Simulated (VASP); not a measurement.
A run of VASP 6.6.1:

Contents of INCAR:

```
  PREC = Accurate
  ENCUT = 520
  EDIFF = 1E-6
  ISMEAR = 0
  SIGMA = 0.05
  LREAL = F
  LASPH = T
  NELM = 100
  ALGO = Fast
  ISIF = 2
  LWAVE = F
  LCHARG = T
  LDIPOL = T
  IDIPOL = 3
  DIPOL = 0.5 0.5 0.497
  GGA = PE
  LELF = T
  LVHAR = T
  LVACPOTAV = T
```

The input KPOINTS:

```
regular mesh
0
Gamma
  8 8 1
```

The input POSCAR:

```
NaSnP
1.0
    3.9022646192      0.0000000000      0.0000000000
   -1.9511323096      3.3794602925      0.0000000000
    0.0000000000      0.0000000000     35.6204518631
Sn P Na
4 4 4
Direct
    0.0000000000      0.0000000000      0.2105531965
    0.0000000000      0.0000000000      0.3733973932
    0.0000000000      0.0000000000      0.5362415899
    0.0000000000      0.0000000000      0.6990857866
    0.6666666700      0.3333333400      0.2472576792
    0.3333333300      0.6666666600      0.4101018759
    0.6666666700      0.3333333400      0.5729460726
    0.3333333300      0.6666666600      0.7357902693
    0.3333333300      0.6666666600      0.3009142134
    0.6666666700      0.3333333400      0.4637584101
    0.3333333300      0.6666666600      0.6266026068
    0.6666666700      0.3333333400      0.7894468035
```

Potentials or basis: VASP PAW PBE potentials, release 64 (Sn_d, P, Na_pv).

Launch:

```sh
$ cat potpaw_PBE.64/Sn_d/POTCAR potpaw_PBE.64/P/POTCAR potpaw_PBE.64/Na_pv/POTCAR > POTCAR
$ mpirun -np 1 vasp_std > vasp.out
```

Hardware: 1 thread of Intel(R) Xeon(R) 6975P-C (Granite Rapids), with other jobs on the host.

Problem. How long does it take, and how much memory?

Solution. Run time: 6.8 min on 1 thread of Intel(R) Xeon(R) 6975P-C (Granite Rapids), with other jobs on the host, peak memory 0.68 GiB. Counts: scf iterations 26, k points 10.
